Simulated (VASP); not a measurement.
# LaAs in VASP 6.6.1, single-point calculation

INCAR

```
ISIF = 2
BMIX = 3
ENCUT = 520
NSW = 0
ISMEAR = -1
LWAVE = .FALSE.
IBRION = -1
EDIFF = 1E-7
NELM = 120
SIGMA = 0.02
NBANDS = 15
LCHARG = .FALSE.
GGA = PE
PREC = Accurate
LREAL = .FALSE.
LASPH = .TRUE.
```

KPOINTS

```
KPOINTS created by Atomic Simulation Environment
0
Gamma
8 8 8
0 0 0
```

POSCAR

```
La As
 1.0000000000000000
     0.0000000000000000    2.9605760084999999    3.1020285085000001
     2.9605760084999999    0.0000000000000000    3.1020285085000001
     2.9605760084999999    2.9605760084999999    0.0000000000000000
 La  As
   1   1
Cartesian
  2.9605760084999995  2.9605760084999995  3.1020285085000001
  0.0000000000000000  0.0000000000000000  0.0000000000000000
```

The recommended PBE PAW datasets give the neutral cell 16 valence electrons.

Command

```
mpirun -np 1 vasp_std
```

Q: Predict the outcome of this run.

A: It converged. Results: gap between bands v and c on the k mesh -0.27 eV (bands overlap: a metal); least direct gap on the k mesh 0.00 eV; pressure 7.2 GPa. Band v is the last that the valence electrons fill when counted band by band, and c is the next.

OSZICAR

```
N       E                     dE             d eps       ncg     rms          rms(c)
DAV:   1     0.123360727380E+03    0.12336E+03   -0.61546E+03  1786   0.141E+03
DAV:   2    -0.463471817165E+00   -0.12382E+03   -0.11381E+03  2189   0.207E+02
DAV:   3    -0.119317777962E+02   -0.11468E+02   -0.11022E+02  2578   0.912E+01
DAV:   4    -0.127079336326E+02   -0.77616E+00   -0.77170E+00  3138   0.168E+01
DAV:   5    -0.127353561610E+02   -0.27423E-01   -0.27418E-01  2316   0.281E+00    0.362E+00
DAV:   6    -0.126343965530E+02    0.10096E+00   -0.80153E-02  2784   0.161E+00    0.249E+00
DAV:   7    -0.125556507556E+02    0.78746E-01   -0.53163E-01  2652   0.389E+00    0.785E-01
DAV:   8    -0.125558371386E+02   -0.18638E-03   -0.65132E-02  3014   0.263E+00    0.315E-01
DAV:   9    -0.125568209079E+02   -0.98377E-03   -0.18723E-03  2636   0.271E-01    0.200E-01
DAV:  10    -0.125570382944E+02   -0.21739E-03   -0.13304E-03  3095   0.395E-01    0.628E-02
DAV:  11    -0.125572323423E+02   -0.19405E-03   -0.47701E-04  2995   0.178E-01    0.558E-02
DAV:  12    -0.125572124994E+02    0.19843E-04   -0.18949E-04  2960   0.135E-01    0.309E-02
DAV:  13    -0.125572009327E+02    0.11567E-04   -0.14205E-05  2847   0.374E-02    0.201E-02
DAV:  14    -0.125571929459E+02    0.79868E-05   -0.17100E-05  3091   0.330E-02    0.513E-03
DAV:  15    -0.125571932067E+02   -0.26087E-06   -0.42045E-07  2463   0.509E-03    0.354E-03
DAV:  16    -0.125571939405E+02   -0.73377E-06   -0.11513E-07  1987   0.479E-03    0.495E-04
DAV:  17    -0.125571940629E+02   -0.12237E-06   -0.30545E-08  1613   0.299E-03    0.251E-04
DAV:  18    -0.125571939705E+02    0.92399E-07   -0.12142E-08  1018   0.187E-03
   1 F= -.12557194E+02 E0= -.12556896E+02  d E =-.595004E-03
```

On sound settings PBE gives a gap of -0.27 eV on its mesh and a pressure of 7.2 GPa for the intended cell.

The VASP run behind this (2 atoms in its input) took 34 s of wall time on one MPI rank of Intel Xeon Platinum 8488C. The host was shared, so the time is rough.
